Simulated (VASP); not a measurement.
Given:

```
CELL_PARAMETERS angstrom
      1.31941    -2.28528     0.00000
      1.31941     2.28528     0.00000
      0.00000     0.00000     4.63744
ATOMIC_POSITIONS crystal
  Zn 0.33333 0.66667 0.25000
  Zn 0.66667 0.33333 0.75000
```

Level of theory: PBEsol GGA, VASP's PBE PAW potentials (set 64) (plane waves; VASP). Numerical set-up: 530 eV cut-off, 14×14×7 Γ-centred mesh, first-order Methfessel-Paxton smearing of 0.10 eV, potentials Zn.

Finite-difference elastic constants of metals are sensitive to mesh and smearing; shear constants can be off by tens of GPa.

Q: Give the elastic stiffness tensor with the ions relaxed (GPa, in the frame of the cell).

A: 
|  | xx | yy | zz | yz | xz | xy |
|---|---|---|---|---|---|---|
| xx | 220 | 53.3 | 47.1 | 0.0 | 0.0 | 0.0 |
| yy | 53.3 | 220 | 47.1 | 0.0 | 0.0 | 0.0 |
| zz | 47.1 | 47.1 | 117 | 0.0 | 0.0 | 0.0 |
| yz | 0.0 | 0.0 | 0.0 | 63.8 | 0.0 | 0.0 |
| xz | 0.0 | 0.0 | 0.0 | 0.0 | 63.8 | 0.0 |
| xy | 0.0 | 0.0 | 0.0 | 0.0 | 0.0 | 83.3 |

Q: Predict the Hill bulk modulus, Hill shear modulus, Young's modulus, Poisson's ratio.

A: 
```
Item                   Value
------------------  --------
Hill bulk modulus   90.4 GPa
Hill shear modulus  676 kbar
Young's modulus      162 GPa
Poisson's ratio        0.201
```

Measured: C11 177 GPa at 0 K (computed value off by +24.3 %), C12 34.8 GPa at 0 K (computed value off by +53.1 %), C13 52.8 GPa at 0 K (computed value off by -10.8 %), C33 68.5 GPa at 0 K (computed value off by +70.3 %), C44 45.9 GPa at 0 K (computed value off by +39.0 %), as given by Musanna Galib et al., The Journal of Physical Chemistry C (2023), arXiv:2209.08184 [extrapolated to 0 K; zero-point effects included].

The compound is Zn in the hcp structure. It was relaxed first, which changed the volume by -8 %.
